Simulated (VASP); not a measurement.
# TiCo under strain, part 7 of 7

Aim: follow the pressure of TiCo through compression, expansion and shear. All runs use PBEsol. Left out of this account: 1 further run (self-consistent run: a reference on another mesh). The start is a computed cell from the Materials Project.

VASP 6.6.1; PBEsol, spin-polarised from a ferromagnetic start; plane waves and PAW (Ti_sv, Co).

Still holding for the runs below: The magnetic state follows from one typed start and may not be the lowest.

So far, pressure (GPa): step 2 (bands, cell as listed) -8.56; step 4 (cell volume +8.0 %) -18.0; step 5 (bands, sheared, principal strains -1.3, -0.3, +1.6 %) -8.56; step 6 (cell volume -4.0 %) -2.09; step 7 (cell volume -8.0 %) 5.04.

## 8. Bands, atoms displaced by up to 0.03 Å (continued)

From OUTCAR (step 8):

```text
   NELECT =      21.0000    total number of electrons

 E-fermi :   9.7579

 spin component 1
 k-point     1 :       0.0000    0.0000    0.0000
  band No.  band energies     occupation
    ...
      6       5.6415      1.00000
      7       5.6453      1.00000
      8       7.9394      1.00000
      9       7.9426      1.00000
     10       7.9426      1.00000
     11      10.2680      0.00004
     12      10.2760      0.00003
     13      12.4576      0.00000
     14      12.4576      0.00000
     15      12.4609      0.00000
    ...

 k-point     2 :       0.0769    0.0000    0.0000
  band No.  band energies     occupation
    ...
      6       5.6907      1.00000
      7       5.6954      1.00000
      8       7.9302      1.00000
      9       7.9334      1.00000
     10       7.9610      1.00000
     11      10.2176      0.00010
     12      10.2950      0.00002
     13      12.2986      0.00000
     14      12.3006      0.00000
     15      12.4342      0.00000
    ...

  Total       -1.4129671     -1.4164120     -1.4131483      0.0003080      0.0000982      0.0000053
  in kB      -85.0207247    -85.2280099    -85.0316289      0.0185348      0.0059063      0.0003177
  external PRESSURE =     -85.0934545 kB  Pullay stress =       0.0000000 kB

 POSITION                                       TOTAL-FORCE (eV/Angst)
 -----------------------------------------------------------------------------------
      0.01649      0.00678      2.97596        -0.009537     -0.143284     -0.002814
      1.50737      1.46753      1.48229         0.009537      0.143284      0.002814
 -----------------------------------------------------------------------------------
    total drift:                                0.000435     -0.000031     -0.000279

  FREE ENERGIE OF THE ION-ELECTRON SYSTEM (eV)
  ---------------------------------------------------
  free  energy   TOTEN  =       -16.8674216076 eV

  energy  without entropy=      -16.8519997747  energy(sigma->0) =      -16.85971069

 magnetization (x)
# of ion       s       p       d       tot
------------------------------------------
    1       -0.002  -0.010  -0.008  -0.020
    2        0.027  -0.002   0.843   0.869
--------------------------------------------------
tot          0.025  -0.011   0.835   0.849

[... 5 parts as in an earlier step ...]

[... 17 further parts left out ...]
```

This step gave:

- SCF cycles: 19
- irreducible k-points: 1099
- symmetry operations: 1
- free energy (TOTEN): -16.87 eV
- energy at zero smearing: -16.86 eV
- Fermi energy: 9.758 eV
- pressure: -8.509 GPa
- moment of the cell, from the last line of the log: 0.8154 μB

Spin moment in the PAW sphere by atom:

| atom | spin moment in the PAW sphere (μB) |
| --- | --- |
| Ti1 | -0.020 |
| Co2 | 0.869 |

Spin up. The electronic bands at the labelled points (eV, zero at the Fermi level; # counts the bands kept):

| point | #4 | #5 | #6 | #7 | #8 | #9 | #10 | #11 |
| --- | --- | --- | --- | --- | --- | --- | --- | --- |
| Γ | -1.82 | -1.82 | -1.82 | 0.51 | 0.52 | 2.70 | 2.70 | 2.70 |
| 0.53 of the way | -1.89 | -1.89 | -1.63 | -0.05 | 0.51 | 1.44 | 1.44 | 2.47 |
| X | -1.93 | -1.93 | -1.46 | -0.71 | -0.52 | 0.68 | 0.68 | 2.26 |
| 0.53 of the way | -2.36 | -2.26 | -1.24 | -0.84 | 0.51 | 1.14 | 1.79 | 2.40 |
| M | -2.68 | -1.38 | -0.70 | 0.61 | 0.63 | 1.13 | 2.48 | 2.48 |
| 0.47 of the way | -2.29 | -2.11 | -1.82 | 0.21 | 0.62 | 0.70 | 1.49 | 2.54 |
| Γ | -1.82 | -1.82 | -1.82 | 0.51 | 0.52 | 2.70 | 2.70 | 2.70 |
| 0.53 of the way | -2.61 | -2.49 | -2.49 | 0.36 | 0.36 | 1.59 | 1.59 | 2.14 |
| R | -2.08 | -2.08 | -2.08 | -1.35 | -1.35 | 3.20 | 3.20 | 6.89 |
| 0.47 of the way | -2.64 | -2.41 | -1.45 | -0.92 | -0.01 | 1.39 | 2.42 | 4.02 |
| X | -1.93 | -1.93 | -1.46 | -0.71 | -0.52 | 0.68 | 0.68 | 2.26 |
| jump to M | -2.68 | -1.38 | -0.70 | 0.61 | 0.63 | 1.13 | 2.48 | 2.48 |
| 0.53 of the way | -2.77 | -1.36 | -1.18 | -1.18 | -0.79 | 1.99 | 3.17 | 5.29 |
| R | -2.08 | -2.08 | -2.08 | -1.35 | -1.35 | 3.20 | 3.20 | 6.89 |

Of the projections kept (Ti, Co), the largest for each band there; the rest of the weight can lie on other orbitals:

| point | #4 | #5 | #6 | #7 | #8 | #9 | #10 | #11 |
| --- | --- | --- | --- | --- | --- | --- | --- | --- |
| Γ | Co 0.91 | Co 0.91 | Co 0.91 | Ti 0.63 | Ti 0.63 | Ti 0.89 | Ti 0.89 | Ti 0.88 |
| X | Co 0.99 | Co 0.99 | Co 1.00 | Ti 1.00 | Co 0.95 | Ti 0.93 | Ti 0.93 | Ti 1.00 |
| M | Co 0.81 | Co 1.00 | Co 0.77 | Co 0.59 | Co 0.60 | Ti 0.67 | Ti 0.75 | Ti 0.75 |
| Γ | Co 0.91 | Co 0.91 | Co 0.91 | Ti 0.63 | Ti 0.63 | Ti 0.89 | Ti 0.89 | Ti 0.88 |
| R | Ti 0.76 | Ti 0.76 | Ti 0.76 | Co 1.00 | Co 1.00 | Ti 1.00 | Ti 1.00 | Co 1.00 |
| X | Co 0.99 | Co 0.99 | Co 1.00 | Ti 1.00 | Co 0.95 | Ti 0.93 | Ti 0.93 | Ti 1.00 |

Spin down. Electronic bands along the path, in eV, zero at the Fermi level; # counts the bands kept:

| point | #3 | #4 | #5 | #6 | #7 | #8 | #9 | #10 |
| --- | --- | --- | --- | --- | --- | --- | --- | --- |
| Γ | -3.53 | -1.27 | -1.27 | -1.27 | 1.00 | 1.01 | 2.80 | 2.80 |
| 0.53 of the way | -2.90 | -1.33 | -1.33 | -1.04 | 0.28 | 1.11 | 1.49 | 1.49 |
| X | -1.94 | -1.34 | -1.34 | -0.83 | -0.77 | 0.52 | 0.68 | 0.68 |
| 0.53 of the way | -1.88 | -1.79 | -1.60 | -1.08 | 0.16 | 0.62 | 1.42 | 1.95 |
| M | -2.25 | -2.25 | -0.08 | 0.23 | 0.62 | 0.64 | 1.31 | 2.67 |
| 0.47 of the way | -2.26 | -1.81 | -1.51 | -1.26 | 0.62 | 0.76 | 1.08 | 1.54 |
| Γ | -3.53 | -1.27 | -1.27 | -1.27 | 1.00 | 1.01 | 2.80 | 2.80 |
| 0.53 of the way | -2.21 | -2.19 | -2.02 | -2.02 | 0.86 | 0.87 | 1.69 | 1.69 |
| R | -2.26 | -2.07 | -2.07 | -2.07 | -0.05 | -0.05 | 3.16 | 3.16 |
| 0.47 of the way | -2.20 | -2.18 | -1.90 | -1.41 | 0.16 | 0.54 | 1.46 | 2.52 |
| X | -1.94 | -1.34 | -1.34 | -0.83 | -0.77 | 0.52 | 0.68 | 0.68 |
| jump to M | -2.25 | -2.25 | -0.08 | 0.23 | 0.62 | 0.64 | 1.31 | 2.67 |
| 0.53 of the way | -2.36 | -2.36 | -1.10 | -1.10 | -0.07 | 0.21 | 2.07 | 3.13 |
| R | -2.26 | -2.07 | -2.07 | -2.07 | -0.05 | -0.05 | 3.16 | 3.16 |

Of the projections kept (Ti, Co), the largest for each band there; the rest of the weight can lie on other orbitals:

| point | #3 | #4 | #5 | #6 | #7 | #8 | #9 | #10 |
| --- | --- | --- | --- | --- | --- | --- | --- | --- |
| Γ | Co 0.64 | Co 0.88 | Co 0.88 | Co 0.88 | Ti 0.53 | Ti 0.53 | Ti 0.85 | Ti 0.85 |
| X | Co 0.99 | Co 0.98 | Co 0.98 | Co 1.00 | Ti 0.99 | Co 0.97 | Ti 0.93 | Ti 0.93 |
| M | Co 0.77 | Co 0.77 | Co 1.00 | Co 0.81 | Co 0.59 | Co 0.60 | Ti 0.63 | Ti 0.70 |
| Γ | Co 0.64 | Co 0.88 | Co 0.88 | Co 0.88 | Ti 0.53 | Ti 0.53 | Ti 0.85 | Ti 0.85 |
| R | Co 0.93 | Ti 0.76 | Ti 0.75 | Ti 0.75 | Co 1.00 | Co 1.00 | Ti 1.00 | Ti 1.00 |
| X | Co 0.99 | Co 0.98 | Co 0.98 | Co 1.00 | Ti 0.99 | Co 0.97 | Ti 0.93 | Ti 0.93 |

Force by atom:

| atom | x (eV/Å) | y (eV/Å) | z (eV/Å) | size |
| --- | --- | --- | --- | --- |
| Ti1 | -0.010 | -0.143 | -0.003 | 0.144 |
| Co2 | 0.010 | 0.143 | 0.003 | 0.144 |

 The pressure is -8.51 GPa, and the symmetry operations fall from 48 to 1.

## 9. The runs together

| cell | mesh | pressure (GPa) | gap (eV) | largest moment (μB) |
| --- | --- | --- | --- | --- |
| cell as listed | 13×13×13 | -8.56 | none | 0.87 |
| volume times 1.04 | 13×13×13 | -13.81 | none | 0.95 |
| volume times 1.08 | 13×13×13 | -18.04 | none | 1.02 |
| sheared, principal strains -1.3, -0.3, +1.6 % | 13×13×13 | -8.56 | none | 0.86 |
| volume times 0.96 | 13×13×13 | -2.09 | none | 0.76 |
| volume times 0.92 | 13×13×13 | 5.04 | none | 0.32 |
| atoms displaced by up to 0.03 Å | 13×13×13 | -8.51 | none | 0.87 |

## 10. Results

| Item | Value |
| --- | --- |
| pressure, cell as listed | -8.56 GPa |
| pressure, volume times 1.04 | -13.8 GPa |
| pressure, volume times 1.08 | -18.0 GPa |
| pressure, sheared, principal strains -1.3, -0.3, +1.6 % | -8.56 GPa |
| pressure, volume times 0.96 | -2.09 GPa |
| pressure, volume times 0.92 | 5.04 GPa |
| pressure, atoms displaced by up to 0.03 Å | -8.51 GPa |
| bulk modulus at the listed volume, shape and positions held | 143 GPa |

**Reading.** The slope of pressure against ln V at the listed volume gives a bulk modulus of 143 GPa at fixed shape and positions (not that of equilibrium, since the cell bears -8.5 GPa there). The largest moment goes from 0.32 μB at the smallest volume to 1.02 μB at the largest. Only the typed magnetic starts were tried, so the magnetic ground state may differ and with it the other results.

Wall times in the study that this comes from, which may hold more runs than are used here (VASP, SCF and bands, PBEsol, spin-polarised, TiCo, 2 atoms, k-mesh 13×13×13, cutoff 400 eV): 7 runs, 47 s to 6.9 min each, on 2 MPI ranks of Intel Xeon Platinum 8259CL at 2.50GHz (Skylake/Cascade Lake), shared host.

[Lines on the potential files, build, host, timing and source positions are cut from VASP's logs without a mark.]

[Logs are printed without paths, hosts, clocks, repeated set-up lines and the standing remarks that a program may print on its own settings, such as how far it seeks lower states.]

[Hosts, paths, dates, database ids (printed as entryN), source tags and the programs' standing remarks are cut or masked in the printed files.]

[A measured line is paired with the nearest computed mode of its activity, which favours agreement.]

[In band tables of VASP the shares of atoms and orbitals are scaled to a sum of 1 inside the atoms' spheres.]
